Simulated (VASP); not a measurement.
# CaWO4 (scheelite): what moves the LDA gap besides the functional

How far does the LDA gap of CaWO4 (scheelite) depend on cutoff, mesh and cell? The starting structure is a measured crystal structure from the Crystallography Open Database. The atoms were first relaxed with LDA in that cell, in a run that isn't shown, and the relaxed structure is the one below.

Main program and level: VASP 6.6.1; Kohn-Sham DFT with plane waves and PAW; LDA.

**1. The starting structure**

The structure is tetragonal, space group I4_1/a (No. 88). Conventional cell: a = 5.243 Å, b = 5.243 Å, c = 11.372 Å, α = 90.00°, β = 90.00°, γ = 90.00°. W has 4 O at 1.80 Å nearest. Nearest to Ca lie 8 O at 2.44 to 2.47 Å. O has 1 W at 1.80 Å and 2 Ca at 2.44 to 2.47 Å nearest. Farther neighbours and most contacts between anions are not listed.

**2. Reference bands**

File INCAR:

```
SYSTEM = CaWO4
PREC = Accurate
ENCUT = 460
EDIFF = 1E-06
NELM = 100
ISMEAR = 0
SIGMA = 0.03
LREAL = .FALSE.
ALGO = Normal
GGA = CA
NBANDS = 68
LASPH = .TRUE.
LORBIT = 11
LWAVE = .FALSE.
LCHARG = .FALSE.
KPAR = 8
NCORE = 2
```

File POSCAR:

```
CaWO4
1.0
   -5.2427000000      0.0000000000      0.0000000000
    0.0000000000      5.2427000000      0.0000000000
    2.6213500000     -2.6213500000     -5.6860000000
W Ca O
2 2 8
Direct
    0.5000000000      0.5000000000      0.0000000000
    0.2500000000      0.7500000000      0.5000000000
    0.0000000000      0.0000000000      0.0000000000
    0.7500000000      0.2500000000      0.5000000000
    0.5786155858      0.9897645499      0.6730497208
    0.4332851709      0.8286155858      0.1730497208
    0.0944341350      0.6832851709      0.6730497208
    0.7397645499      0.3444341350      0.1730497208
    0.1713844142      0.2602354501      0.8269502792
    0.3167148291      0.4213844142      0.3269502792
    0.6555658650      0.5667148291      0.8269502792
    0.0102354501      0.9055658650      0.3269502792
```

File KPOINTS:

```
Automatic mesh
0
Gamma
4 4 4
0 0 0
```

File KPOINTS_OPT:

```
Line mode
8
Line-mode
Reciprocal
  0.00000000   0.00000000   0.00000000 GAMMA
 -0.50000000   0.50000000   0.00000000 X

 -0.50000000   0.50000000   0.00000000 X
 -0.39373107   0.60626893  -0.10626893 Y

 -0.39373107   0.60626893  -0.10626893 Y
  0.00000000   0.60626893  -0.30313447 S

  0.00000000   0.60626893  -0.30313447 S
  0.00000000   0.00000000   0.00000000 GAMMA

  0.00000000   0.00000000   0.00000000 GAMMA
  0.00000000   0.00000000   0.50000000 Z

  0.00000000   0.00000000   0.50000000 Z
  0.00000000   0.39373107   0.30313447 S1

  0.00000000   0.39373107   0.30313447 S1
  0.00000000   0.50000000   0.00000000 N

  0.00000000   0.50000000   0.00000000 N
 -0.50000000   0.50000000   0.25000000 P

 -0.50000000   0.50000000   0.25000000 P
 -0.39373107   0.39373107   0.50000000 Y1

 -0.39373107   0.39373107   0.50000000 Y1
  0.00000000   0.00000000   0.50000000 Z

 -0.50000000   0.50000000   0.00000000 X
 -0.50000000   0.50000000   0.25000000 P
```

The projector-augmented-wave data sets are W, Ca_sv and O (LDA family, release 64).

The run is started by

```bash
$ mpirun -np 16 vasp_std
```

Log:

```text
[banner, memory and clock lines left out]
running   16 mpi-ranks, on    1 nodes
 distrk:  each k-point on    2 cores,    8 groups
 distr:  one band on    2 cores,    1 groups

 POSCAR found type information on POSCAR W CaO
 POSCAR found :  3 types and      12 ions
 LDA part: xc-table for (Slater(with rela. corr.)+CA(PZ))
 , standard interpolation
 POSCAR, INCAR and KPOINTS ok, starting setup
 FFT: planning ... GRIDC
 FFT: planning ... GRID_SOFT
 FFT: planning ... GRID
 WAVECAR not read
 entering main loop
       N       E                     dE             d eps       ncg     rms          rms(c)
DAV:   1     0.578820403159E+03    0.57882E+03   -0.37247E+04  1904   0.105E+03
DAV:   2    -0.832602443972E+02   -0.66208E+03   -0.62367E+03  2172   0.312E+02
DAV:   3    -0.131172381097E+03   -0.47912E+02   -0.47408E+02  2424   0.858E+01
DAV:   4    -0.132379834602E+03   -0.12075E+01   -0.11985E+01  2876   0.111E+01
DAV:   5    -0.132404370783E+03   -0.24536E-01   -0.24531E-01  2412   0.134E+00    0.805E+01
DAV:   6    -0.112030778908E+03    0.20374E+02   -0.62219E+01  2320   0.341E+01    0.166E+01
DAV:   7    -0.110852647227E+03    0.11781E+01   -0.10061E+01  2244   0.157E+01    0.254E+01
DAV:   8    -0.110690168098E+03    0.16248E+00   -0.13047E+00  2352   0.660E+00    0.160E+01
DAV:   9    -0.110366253426E+03    0.32391E+00   -0.22249E-01  2316   0.319E+00    0.978E-01
DAV:  10    -0.110356905795E+03    0.93476E-02   -0.51033E-02  2468   0.867E-01    0.537E-01
DAV:  11    -0.110356307216E+03    0.59858E-03   -0.43265E-03  2488   0.270E-01    0.466E-01
DAV:  12    -0.110356230040E+03    0.77176E-04   -0.31503E-04  2452   0.923E-02    0.495E-02
DAV:  13    -0.110356237748E+03   -0.77084E-05   -0.42434E-05  2212   0.250E-02    0.239E-02
DAV:  14    -0.110356237570E+03    0.17829E-06   -0.40602E-06  2224   0.971E-03
   1 F= -.11035624E+03 E0= -.11035624E+03  d E =-.500172E-32
 Start KPOINTS_OPT (optional k-point list driver)
k-point batch [1-14\88]
       N       E                     dE             ncg
DAV:   1     0.514243995495E+03   -0.19961E+05     1904
DAV:   2    -0.824925698073E+04   -0.87635E+04     2148
DAV:   3    -0.891660064921E+04   -0.66734E+03     2376
DAV:   4    -0.893741593570E+04   -0.20815E+02     2880
DAV:   5    -0.893781571415E+04   -0.39978E+00     2356
DAV:   6    -0.893781954574E+04   -0.38316E-02     2540
DAV:   7    -0.893781959588E+04   -0.50139E-04     2352
DAV:   8    -0.893781959781E+04   -0.19312E-05     2004
DAV:   9    -0.893781959789E+04   -0.83684E-07     1272
[...]
k-point batch [85-88\88]
       N       E                     dE             ncg
DAV:   1     0.169636046756E+05   -0.82267E+04      544
DAV:   2     0.144660151545E+05   -0.24976E+04      632
DAV:   3     0.142823994865E+05   -0.18362E+03      672
DAV:   4     0.142770670030E+05   -0.53325E+01      800
DAV:   5     0.142769736082E+05   -0.93395E-01      680
DAV:   6     0.142769730803E+05   -0.52789E-03      656
DAV:   7     0.142769730701E+05   -0.10237E-04      648
DAV:   8     0.142769730696E+05   -0.48909E-06      540
```

Wall time 27 s (16 MPI ranks of Intel Xeon 6975P-C (Granite Rapids), shared host); peak memory 4.3 GiB; 6.8 min of CPU time.

Lines that name or quote the potential files are left out of all logs, and their timing lines are given in words.

OUTCAR, selected parts (step 2):

```text
ion  position               nearest neighbor table
   1  0.500  0.500  0.000-   6 1.80   8 1.80   9 1.80  11 1.80
   2  0.250  0.750  0.500-   5 1.80   7 1.80  10 1.80  12 1.80
   3  0.000  0.000  0.000-   5 2.44   7 2.44  10 2.44  12 2.44   9 2.47   6 2.47  11 2.47   8 2.47

  LATTYP: Found a body centered tetragonal cell.
 ALAT       =     5.2427000000
 C/A-ratio  =     2.1691113358

 Subroutine GETGRP returns: Found  8 space group operations
 (whereof  4 operations were pure point group operations)

The static configuration has the point symmetry S_4 .
 The point group associated with its full space group is C_4h.

 Found     14 irreducible k-points:

   k-points           NKPTS =     14   k-points in BZ     NKDIM =     14   number of bands    NBANDS=     68

   dimension x,y,z NGX =    40 NGY =   40 NGZ =   48
   dimension x,y,z NGXF=    80 NGYF=   80 NGZF=   96

   ENCUT  =  460.0 eV  33.81 Ry    5.81 a.u.   9.17  9.17 11.87*2*pi/ulx,y,z

   NELECT =      80.0000    total number of electrons

 k-points in reciprocal lattice and weights: Automatic mesh
   0.00000000  0.00000000  0.00000000       0.016
   0.25000000  0.00000000 -0.00000000       0.125
   0.50000000  0.00000000 -0.00000000       0.062
   0.25000000  0.25000000 -0.00000000       0.125
   0.50000000  0.25000000 -0.00000000       0.125
   0.25000000  0.50000000  0.25000000       0.125
  -0.25000000  0.25000000  0.00000000       0.062
   0.50000000  0.50000000 -0.00000000       0.031
   0.00000000  0.00000000  0.25000000       0.031
[...]
0.50000000  0.50000000  0.25000000       0.031
   0.00000000  0.00000000  0.50000000       0.016

 average (electrostatic) potential at core
       1 -44.4320       2 -44.4320       3 -44.6940       4 -44.6940       5 -73.2262
       6 -73.2262       7 -73.2262       8 -73.2262       9 -73.2262      10 -73.2262
      11 -73.2262      12 -73.2262

 E-fermi :   1.5116

 k-point     1 :       0.0000    0.0000    0.0000
  band No.  band energies     occupation
    ...
     36       0.1140      2.00000
     37       0.5717      2.00000
     38       0.9280      2.00000
     39       1.2664      2.00000
     40       1.2664      2.00000
     41       5.2342      0.00000
     42       5.6790      0.00000
     43       5.9503      0.00000
     44       5.9944      0.00000
     45       7.0455      0.00000
    ...

 k-point     2 :       0.2500    0.0000   -0.0000
  band No.  band energies     occupation
    ...
     36       0.4149      2.00000
     37       0.5275      2.00000
     38       0.9055      2.00000
     39       1.0735      2.00000
     40       1.1146      2.00000
     41       5.3724      0.00000
     42       5.7237      0.00000
     43       5.8473      0.00000
     44       6.0117      0.00000
     45       7.1552      0.00000
    ...

 k-point     3 :       0.5000    0.0000   -0.0000
  band No.  band energies     occupation
    ...
     36       0.5656      2.00000
     37       0.6228      2.00000
     38       0.7097      2.00000
     39       0.9527      2.00000
     40       0.9988      2.00000
     41       5.5749      0.00000
     42       5.7100      0.00000
     43       5.7679      0.00000
     44       5.9839      0.00000
     45       7.1283      0.00000
    ...

  Total       -5.1789778     -5.1789778     -5.8618668     -0.0000000      0.0000000      0.0000000
  in kB      -53.0930604    -53.0930604    -60.0937984     -0.0000003      0.0000000      0.0000000
  external PRESSURE =     -55.4266397 kB  Pullay stress =       0.0000000 kB

  energy-cutoff  :      460.00
  volume of cell :      156.28
      direct lattice vectors                 reciprocal lattice vectors
    -5.242700000  0.000000000  0.000000000    -0.190741412  0.000000000 -0.087935280
     0.000000000  5.242700000  0.000000000     0.000000000  0.190741412 -0.087935280
     2.621350000 -2.621350000 -5.686000000     0.000000000  0.000000000 -0.175870559

 POSITION                                       TOTAL-FORCE (eV/Angst)
 -----------------------------------------------------------------------------------
     -2.62135      2.62135      0.00000        -0.000000     -0.000000      0.000000
      0.00000      2.62135     -2.84300        -0.000000     -0.000000      0.000000
      0.00000      0.00000      0.00000        -0.000000     -0.000000      0.000000
     -2.62135      0.00000     -2.84300        -0.000000     -0.000000      0.000000
     -1.26921      3.42474     -3.82696        -0.001099      0.017219     -0.004775
     -1.81796      3.89056     -0.98396         0.017219      0.001099     -0.004775
      1.26921      1.81796     -3.82696         0.001099     -0.017219     -0.004775
     -3.42474      1.35214     -0.98396        -0.017219     -0.001099     -0.004775
      1.26921     -0.80339     -4.70204         0.001099     -0.017219      0.004775
     -0.80339      1.35214     -1.85904        -0.017219     -0.001099      0.004775
     -1.26921      0.80339     -4.70204        -0.001099      0.017219      0.004775
      0.80339      3.89056     -1.85904         0.017219      0.001099      0.004775
 -----------------------------------------------------------------------------------
    total drift:                                0.000000     -0.000000     -0.000000

  FREE ENERGIE OF THE ION-ELECTRON SYSTEM (eV)
  ---------------------------------------------------
  free  energy   TOTEN  =      -110.3562375700 eV

  energy  without entropy=     -110.3562375700  energy(sigma->0) =     -110.35623757

 total charge
# of ion       s       p       d       tot
------------------------------------------
    1        0.787   0.989   4.528   6.305
    2        0.787   0.989   4.528   6.305
    3        2.021   5.855   0.224   8.100
    4        2.021   5.855   0.224   8.100
    5        1.570   3.452   0.000   5.023
    6        1.570   3.452   0.000   5.023
    7        1.570   3.452   0.000   5.023
    8        1.570   3.452   0.000   5.023
    9        1.570   3.452   0.000   5.023
   10        1.570   3.452   0.000   5.023
   11        1.570   3.452   0.000   5.023
   12        1.570   3.452   0.000   5.023
--------------------------------------------------
tot         18.179  41.309   9.504  68.992

[... 3 further parts left out ...]
```

Spin-orbit coupling is off here; with elements this heavy it can split and shift levels by tenths of an eV. At this level the cell is under a tension of 5.5 GPa, so at these settings it is away from equilibrium. The data set W keeps the semicore shell frozen, which is cheaper and a little less accurate.

The reference gap is 3.967 eV.

**3. Bands with cell and atoms relaxed by LDA**

Against step 2 the input has another starting structure. The cell comes from a relaxation at this level, not shown (146.87 Å³).

INCAR is that of step 2.

File POSCAR:

```
CaWO4
1.0
   -5.1633721523     -0.0000000017      0.0000000000
   -0.0000000017      5.1633721523      0.0000000000
    2.5816860770     -2.5816860752     -5.5089855864
W Ca O
2 2 8
Direct
    0.5000000000      0.5000000000      0.0000000000
    0.2500000000      0.7500000000      0.5000000000
    0.0000000000      0.0000000000      0.0000000000
    0.7500000000      0.2500000000      0.5000000000
    0.5798174737      0.0021703177      0.6782607463
    0.4260904287      0.8298174737      0.1782607463
    0.0984432727      0.6760904287      0.6782607463
    0.7521703177      0.3484432727      0.1782607463
    0.1701825263      0.2478296823      0.8217392537
    0.3239095713      0.4201825263      0.3217392537
    0.6515567273      0.5739095713      0.8217392537
    0.9978296823      0.9015567273      0.3217392537
```

KPOINTS is that of step 2.

File KPOINTS_OPT:

```
Line mode
8
Line-mode
Reciprocal
  0.00000000   0.00000000   0.00000000 GAMMA
  0.50000000   0.50000000  -0.50000000 X

  0.50000000   0.50000000  -0.50000000 X
  0.60980790   0.39019210  -0.50000000 Y

  0.60980790   0.39019210  -0.50000000 Y
  0.60980790   0.00000000  -0.30490395 S

  0.60980790   0.00000000  -0.30490395 S
  0.00000000   0.00000000   0.00000000 GAMMA

  0.00000000   0.00000000   0.00000000 GAMMA
  0.00000000   0.00000000   0.50000000 Z

  0.00000000   0.00000000   0.50000000 Z
  0.39019210   0.00000000   0.30490395 S1

  0.39019210   0.00000000   0.30490395 S1
  0.50000000   0.00000000   0.00000000 N

  0.50000000   0.00000000   0.00000000 N
  0.50000000   0.50000000  -0.25000000 P

  0.50000000   0.50000000  -0.25000000 P
  0.39019210   0.39019210   0.10980790 Y1

  0.39019210   0.39019210   0.10980790 Y1
  0.00000000   0.00000000   0.50000000 Z

  0.50000000   0.50000000  -0.50000000 X
  0.50000000   0.50000000  -0.25000000 P
```

The run is started by

```bash
$ mpirun -np 16 vasp_std
```

Log:

```text
[... set-up lines as in an earlier step ...]
 entering main loop
       N       E                     dE             d eps       ncg     rms          rms(c)
DAV:   1     0.579776443927E+03    0.57978E+03   -0.37625E+04  1904   0.106E+03
DAV:   2    -0.823348993121E+02   -0.66211E+03   -0.62273E+03  2120   0.314E+02
DAV:   3    -0.131867543318E+03   -0.49533E+02   -0.48993E+02  2400   0.885E+01
DAV:   4    -0.133156774035E+03   -0.12892E+01   -0.12798E+01  2832   0.115E+01
[...]
DAV:  12    -0.110501048266E+03    0.15937E-03   -0.22281E-04  2408   0.853E-02    0.184E-01
DAV:  13    -0.110501046572E+03    0.16934E-05   -0.82735E-05  2268   0.345E-02    0.270E-02
DAV:  14    -0.110501046538E+03    0.34585E-07   -0.44066E-06  2112   0.111E-02
   1 F= -.11050105E+03 E0= -.11050105E+03  d E =-.963499E-18
 Start KPOINTS_OPT (optional k-point list driver)
k-point batch [1-14\88]
       N       E                     dE             ncg
DAV:   1     0.112563019217E+04   -0.20223E+05     1904
DAV:   2    -0.770244248495E+04   -0.88281E+04     2132
DAV:   3    -0.837584123204E+04   -0.67340E+03     2376
DAV:   4    -0.839806408662E+04   -0.22223E+02     2928
DAV:   5    -0.839836699537E+04   -0.30291E+00     2396
DAV:   6    -0.839836988983E+04   -0.28945E-02     2528
DAV:   7    -0.839836993386E+04   -0.44026E-04     2308
DAV:   8    -0.839836993532E+04   -0.14577E-05     1984
DAV:   9    -0.839836993542E+04   -0.10360E-06     1364
[...]
k-point batch [85-88\88]
       N       E                     dE             ncg
DAV:   1     0.172756396484E+05   -0.82260E+04      544
DAV:   2     0.147467350038E+05   -0.25289E+04      616
DAV:   3     0.145548657046E+05   -0.19187E+03      688
DAV:   4     0.145492131768E+05   -0.56525E+01      768
DAV:   5     0.145491309047E+05   -0.82272E-01      680
DAV:   6     0.145491305368E+05   -0.36784E-03      652
DAV:   7     0.145491305293E+05   -0.75340E-05      676
DAV:   8     0.145491305290E+05   -0.28632E-06      500
```

The job ended after 24 s (16 MPI ranks; peak memory 4.2 GiB).

OUTCAR, selected parts (step 3):

```text
  Total       -0.7025658     -0.7025658     -0.6976971      0.0000000      0.0000000      0.0000000
  in kB       -7.6640640     -7.6640640     -7.6109521      0.0000003      0.0000000      0.0000000
  external PRESSURE =      -7.6463600 kB  Pullay stress =       0.0000000 kB

 POSITION                                       TOTAL-FORCE (eV/Angst)
 -----------------------------------------------------------------------------------
     -2.58169      2.58169      0.00000        -0.000000      0.000000      0.000000
     -0.00000      2.58169     -2.75449        -0.000000     -0.000000      0.000000
      0.00000      0.00000      0.00000        -0.000000      0.000000      0.000000
     -2.58169     -0.00000     -2.75449        -0.000000      0.000000      0.000000
     -1.24276     -1.73985     -3.73653         0.007057     -0.001090      0.003929
     -1.73985      3.82444     -0.98204        -0.001090     -0.007057      0.003929
      1.24276      1.73985     -3.73653        -0.007057      0.001090      0.003929
     -3.42352      1.33893     -0.98204         0.001090      0.007057      0.003929
      1.24276     -0.84184     -4.52695        -0.007057      0.001090     -0.003929
     -0.84184      1.33893     -1.77246         0.001090      0.007057     -0.003929
     -1.24276      0.84184     -4.52695         0.007057     -0.001090     -0.003929
     -4.32154      3.82444     -1.77246        -0.001090     -0.007057     -0.003929
 -----------------------------------------------------------------------------------
    total drift:                               -0.000000      0.000000      0.000000

  FREE ENERGIE OF THE ION-ELECTRON SYSTEM (eV)
  ---------------------------------------------------
  free  energy   TOTEN  =      -110.5010465377 eV

  energy  without entropy=     -110.5010465377  energy(sigma->0) =     -110.50104654

[... 1 part as in an earlier step ...]

[... 2 further parts left out ...]
[key lines of the parts left out:]
E-fermi :   1.9484
```

With cell and atoms relaxed by LDA the gap is 3.914 eV, -0.054 eV from the reference.

(Part 1 of 2 ends here.)

[Lines on the potential files, build, host, timing and source positions are cut from VASP's logs without a mark.]

[Logs are printed without paths, hosts, clocks, repeated set-up lines and the standing remarks that a program may print on its own settings, such as how far it seeks lower states.]

[Hosts, paths, dates, database ids (printed as entryN), source tags and the programs' standing remarks are cut or masked in the printed files.]
